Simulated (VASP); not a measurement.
# Si11GeN15 (a cell with a defect) in VASP: notebook, part 2 of 2

VASP 6.6.1. Earlier steps stand in the parts before.

## 4. Single point, PBE

INCAR

```
PREC = Accurate
ENCUT = 520
EDIFF = 1E-6
ISMEAR = -1
SIGMA = 0.01
LREAL = F
LASPH = T
NELM = 120
ALGO = Normal
ISIF = 2
LWAVE = F
LCHARG = T
GGA = PE
LELF = T
LVHAR = T
NBANDS = 86
NELECT = 130.0
GGA_COMPAT = F
```

KPOINTS

```
Automatic mesh
0
Gamma
  1 1 1
  0.25 0.25 0.25
```

POSCAR

```
Si11GeN15
1.0
    7.6633883300      0.0000000000      0.0000000000
   -3.8316941700      6.6366889800      0.0000000000
    0.0000000000      0.0000000000      5.8522780000
Si N Ge
11 15 1
Direct
    0.2401227533      0.8260001360      0.3668598792
    0.4073056164      0.2308905848      0.1276381607
    0.8220171551      0.5896393536      0.1275646851
    0.1690188049      0.4143213594      0.3664432893
    0.5874781258      0.7578284918      0.3673263642
    0.7661238431      0.1745331149      0.1267909693
    0.2393076434      0.8253475515      0.8839188774
    0.8782299884      0.6807084095      0.6263362745
    0.1698478299      0.4146557129      0.8833281673
    0.5873084278      0.7587509397      0.8816445494
    0.8040640046      0.1216523785      0.6251704037
    0.3338784283      0.6666782206      0.3720732337
    0.6642277751      0.3307509221      0.1344960031
    0.9754372228      0.6753013458      0.3715700109
    0.3088899779      0.9733216397      0.1253785278
    0.6651054619      0.6906353475      0.1242972395
    0.3205252623      0.3041689924      0.3609459428
    0.0230839772      0.3399573201      0.1243502103
    0.7026338494      0.0219237334      0.3712549199
    0.3338055148      0.6669241264      0.8712403956
    0.9735958456      0.6733627285      0.8818099550
    0.2965181508      0.9578699588      0.6259552263
    0.6719426406      0.7029241560      0.6251008582
    0.3247877117      0.3070574809      0.8923275689
    0.0325239625      0.3295536384      0.6252129513
    0.7010761263      0.0241844993      0.8792092583
    0.3256948624      0.2007008320      0.6267438081
```

Potentials or basis: VASP PAW PBE potentials, release 64 (Si, N, Ge_d).

Started as:

```sh
$ cat potpaw_PBE.64/Si/POTCAR potpaw_PBE.64/N/POTCAR potpaw_PBE.64/Ge_d/POTCAR > POTCAR
$ mpirun -np 1 vasp_std > vasp.out
```

OUTCAR:

```text
PREC = Accurate
   ENCUT = 520
   EDIFF = 1E-6
   ISMEAR = -1
   LREAL = F
   LASPH = T
   NELM = 120
   ISIF = 2
   GGA = PE
   NELECT = 130.0

 ion  position               nearest neighbor table
   1  0.240  0.826  0.367-  12 1.70  15 1.72  22 1.75  14 1.76   7 2.83   8 2.85   4 2.92   5 2.96
                            27 3.02   7 3.03   2 3.04   3 3.12
   2  0.407  0.231  0.128-  13 1.72  15 1.73  17 1.73  24 1.73  27 2.97  27 2.98   3 2.99   6 2.99
                             1 3.04   7 3.06   4 3.14   9 3.15
   3  0.822  0.590  0.128-  16 1.73  13 1.73  14 1.76  21 1.76   8 2.98   2 2.99   6 2.99   8 3.00
                             5 3.03  10 3.05   1 3.12   7 3.12
   4  0.169  0.414  0.366-  12 1.70  18 1.72  17 1.74  25 1.77   9 2.83  27 2.90   1 2.92   5 2.96
                            11 2.98   9 3.02   6 3.03   2 3.14
   5  0.587  0.758  0.367-  12 1.71  16 1.72  19 1.76  23 1.77  10 2.84  11 2.86   1 2.96   4 2.96
                             8 2.99  10 3.01   3 3.03   6 3.11
   6  0.766  0.175  0.127-  13 1.73  18 1.73  19 1.76  26 1.76  11 2.98   2 2.99   3 2.99  11 3.00
                             4 3.03   9 3.05   5 3.11  10 3.12
   7  0.239  0.825  0.884-  20 1.70  15 1.72  22 1.75  21 1.77   1 2.83   8 2.84   9 2.92  10 2.96
                            27 3.01   1 3.03   2 3.06   3 3.12
   8  0.878  0.681  0.626-  23 1.67  14 1.68  21 1.68   7 2.84   1 2.85   3 2.98  10 2.98   5 2.99
                             3 3.00
   9  0.170  0.415  0.883-  20 1.70  18 1.71  24 1.75  25 1.77   4 2.83  27 2.89   7 2.92  10 2.96
[... 8 lines left out ...]
  15  0.309  0.973  0.125-   1 1.72   7 1.72   2 1.73
  16  0.665  0.691  0.124-   5 1.72  10 1.72   3 1.73
  17  0.321  0.304  0.361-   2 1.73   4 1.74  27 1.76
  18  0.023  0.340  0.124-   9 1.71   4 1.72   6 1.73
  19  0.703  0.022  0.371-  11 1.67   6 1.76   5 1.76
  20  0.334  0.667  0.871-   7 1.70   9 1.70  10 1.70
  21  0.974  0.673  0.882-   8 1.68   3 1.76   7 1.77
  22  0.297  0.958  0.626-   7 1.75   1 1.75  27 1.76
  23  0.672  0.703  0.625-   8 1.67  10 1.77   5 1.77
  24  0.325  0.307  0.892-   2 1.73   9 1.75  27 1.76
  25  0.033  0.330  0.625-  11 1.68   9 1.77   4 1.77
  26  0.701  0.024  0.879-  11 1.67   6 1.76  10 1.77
  27  0.326  0.201  0.627-  17 1.76  24 1.76  22 1.76   9 2.89   4 2.90   2 2.97   2 2.98   7 3.01
                             1 3.02

  LATTYP: Found a hexagonal cell.
 ALAT       =     7.6633883300
 C/A-ratio  =     0.7636671597

  Lattice vectors:

 A1 = (   7.6633883300,   0.0000000000,   0.0000000000)
 A2 = (  -3.8316941700,   6.6366889800,   0.0000000000)
 A3 = (   0.0000000000,   0.0000000000,   5.8522780000)

Analysis of symmetry for initial positions (statically):
=====================================================================
 Subroutine PRICEL returns:
 Original cell was already a primitive cell.

 Routine SETGRP: Setting up the symmetry group for a
 hexagonal supercell.

 Subroutine GETGRP returns: Found  1 space group operations
 (whereof  1 operations were pure point group operations)
 out of a pool of 24 trial point group operations.

The static configuration has the point symmetry C_1 .

Analysis of symmetry for dynamics (positions and initial velocities):
=====================================================================
 Subroutine PRICEL returns:
 Original cell was already a primitive cell.

 Routine SETGRP: Setting up the symmetry group for a
 hexagonal supercell.

 Subroutine GETGRP returns: Found  1 space group operations
 (whereof  1 operations were pure point group operations)
[... 116 lines left out ...]
   number of dos      NEDOS =    301   number of ions     NIONS =     27
   total plane-waves  NPLWV = 172800
   dimension x,y,z NGX =    60 NGY =   60 NGZ =   48
   dimension x,y,z NGXF=   120 NGYF=  120 NGZF=   96
   ions per type =              11  15   1
   NGX,Y,Z   is equivalent  to a cutoff of  13.02, 13.02, 13.64 a.u.
   NGXF,Y,Z  is equivalent  to a cutoff of  26.03, 26.03, 27.27 a.u.
 SYSTEM =  unknown system
   PREC   = accura    normal or accurate (medium, high low for compatibility)
   ISTART =      0    job   : 0-new  1-cont  2-samecut
   ICHARG =      2    charge: 1-file 2-atom 10-const
   ISPIN  =      1    spin polarized calculation?
   LNONCOLLINEAR =      F non collinear calculations
   LSORBIT =      F    spin-orbit coupling
   LASPH  =      T    aspherical Exc in radial PAW
   ENCUT  =  520.0 eV  38.22 Ry    6.18 a.u.  14.25 14.25 10.88*2*pi/ulx,y,z
   NELM   =    120;   NELMIN=  2; NELMDL= -5     # of ELM steps
   EDIFF  = 0.1E-05   stopping-criterion for ELM
   LREAL  =      F    real-space projection
   EDIFFG = 0.1E-04   stopping-criterion for IOM
   NSW    =      0    number of steps for IOM
   IBRION =     -1    ionic relax: 0-MD 1-quasi-New 2-CG
   NFREE  =      0    steps in history (QN), initial steepest desc. (CG)
   ISIF   =      2    stress and relaxation
   ISYM   =      2    0-nonsym 1-usesym 2-fastsym
   POTIM  = 0.5000    time-step for ionic-motion
   TEBEG  =    0.0;   TEEND  =   0.0 temperature during run
   PSTRESS=    0.0 pullay stress
   NELECT =     130.0000    total number of electrons
   NUPDOWN=      -1.0000    fix difference up-down
   EMIN   =  10.00;   EMAX   =-10.00  energy-range for DOS
   EFERMI =   0.00;   METHOD = LEGACY
   ISMEAR =    -1;   SIGMA  =   0.01  broadening in eV -4-tet -1-fermi 0-gaus
   EFERMI_NEDOS =   21; number of points for ismear=-14 and -15
   IALGO  =     38    algorithm
   IMIX   =      4    mixing-type and parameters
     AMIX     =   0.40;   BMIX     =  1.00
     AMIX_MAG =   1.60;   BMIX_MAG =  1.00
  volume/ion in A,a.u.               =      11.02        74.39
  Fermi-wavevector in a.u.,A,eV,Ry     =   1.242101  2.347230 20.991267  1.542815
  Thomas-Fermi vector in A             =   2.376470
   LORBIT       =      0    0 simple, 1 ext, 2 COOP (PROOUT), +10 PAW based schemes
   GGA     = PE    functional components
   LHFCALC =     F    Hartree Fock is set to
   AEXX    =    0.0000 exact exchange contribution
   IVDW    =     0    specifies the selected vdW correction
   LEPSILON=     F    determine dielectric tensor
   LRPA    =     F    only Hartree local field effects (RPA)
 non-spin polarized calculation
  energy-cutoff  :      520.00
  volume of cell :      297.64
 maximum number of plane-waves:      8005
 NGX is ok and might be reduce to    60
   NGX = 29   NGY = 29   NGZ = 21

 number of electron     129.9999991 magnetization

 Free energy of the ion-electron system (eV)
  ---------------------------------------------------
  ext. energy  EPLUGINS =         0.00000000
  ---------------------------------------------------
  free energy    TOTEN  =      -235.01742262 eV

  energy without entropy =     -235.01742262  energy(sigma->0) =     -235.01742262

 E-fermi :   6.0037     XC(G=0): -10.4480

 val. band max:        5.7023359648   @ k =   0.2500   0.2500   0.2500
 cond. band min:       8.6387941456   @ k =   0.5000  -0.2500   0.2500
 fundamental gap:      2.9364581808
 Fermi energy:         6.0037229717

 k-point     1 :       0.2500    0.2500    0.2500
  band No.  band energies     occupation
      1     -18.6743      2.00000
      2     -18.5031      2.00000
      3     -18.4964      2.00000
      4     -18.4732      2.00000
      5     -18.4150      2.00000
      6     -11.3129      2.00000
[... 469 lines left out ...]
     76      12.3419      0.00000
     77      12.4544      0.00000
 [bands above 77 left out]

------------------------ aborting loop because EDIFF is reached ----------------------------------------

  FORCE on cell =-STRESS in cart. coord.  units (eV):
  Direction    XX          YY          ZZ          XY          YZ          ZX
  --------------------------------------------------------------------------------------
  -------------------------------------------------------------------------------------
  Total      -16.3616476    -14.7160786    -21.9420125     -2.4149260     -0.0902818     -0.1900852
  in kB      -88.0725091    -79.2146369   -118.1108495    -12.9992162     -0.4859746     -1.0232027
  external PRESSURE =     -95.1326652 kB  Pullay stress =       0.0000000 kB

 VOLUME and BASIS-vectors are now :
 -----------------------------------------------------------------------------
  energy-cutoff  :      520.00
  volume of cell :      297.64
      direct lattice vectors                 reciprocal lattice vectors
     7.663388330  0.000000000  0.000000000     0.130490582  0.075338772  0.000000000
    -3.831694170  6.636688980  0.000000000     0.000000000  0.150677545  0.000000000
     0.000000000  0.000000000  5.852278000     0.000000000  0.000000000  0.170873632

 POSITION                                       TOTAL-FORCE (eV/Angst)
 -----------------------------------------------------------------------------------
     -1.32483      5.48191      2.14697        -0.037509     -0.063790      0.045347
      2.23664      1.53235      0.74697        -0.091056      0.098427     -0.034535
      4.04012      3.91325      0.74654        -0.010344     -0.065815     -0.041388
     -0.29230      2.74972      2.14453        -0.013420      0.018176      0.001493
      1.59831      5.02947      2.14970         0.015397     -0.098980      0.049138
      5.20235      1.15832      0.74202         0.085626      0.085958     -0.083614
[... 19 lines left out ...]
      5.27995      0.16050      5.14538         0.010588     -0.026979      0.076769
      1.72690      1.33199      3.66788        -0.027156      0.040258      0.013384
 -----------------------------------------------------------------------------------
    total drift:                                0.000600     -0.000466     -0.001508

  FREE ENERGIE OF THE ION-ELECTRON SYSTEM (eV)
  ---------------------------------------------------
  free  energy   TOTEN  =      -235.0174226243 eV

  energy  without entropy=     -235.0174226243  energy(sigma->0) =     -235.01742262
```

Run time: 7.7 min. Hardware: 1 thread of Intel Xeon 8259CL, shared host; peak memory 0.47 GiB.

What came out:

```yaml
Free_energy: -235.0174 eV
Largest_force: 0.190 eV/Å
```

Forces in eV/Å, atoms in the order of the input:
```
Si  -0.038 -0.064  0.045
Si  -0.091  0.098 -0.035
Si  -0.010 -0.066 -0.041
Si  -0.013  0.018  0.001
Si   0.015 -0.099  0.049
Si   0.086  0.086 -0.084
Si  -0.067 -0.069  0.032
Si   0.079  0.000  0.025
Si   0.033 -0.008 -0.001
Si   0.039 -0.043  0.006
Si   0.079  0.104  0.030
N   -0.012  0.000  0.091
N    0.081  0.084 -0.141
N   -0.013  0.030  0.054
N    0.015 -0.094 -0.026
N   -0.010  0.019  0.031
N    0.078 -0.028 -0.019
N   -0.118 -0.095  0.067
N   -0.025  0.135 -0.019
N   -0.018 -0.019  0.086
N    0.108  0.090 -0.128
N    0.008  0.050 -0.041
N   -0.102  0.028 -0.017
N   -0.031 -0.053 -0.056
N   -0.053 -0.117 -0.001
N    0.011 -0.027  0.077
Ge  -0.027  0.040  0.013
```

Caveat: the k points lie up to 1.07 Å⁻¹ apart; the cell carries a net charge on a neutralising background, which shifts energy and pressure; the cell is charged against a uniform background, so pressure and absolute levels hang on convention.
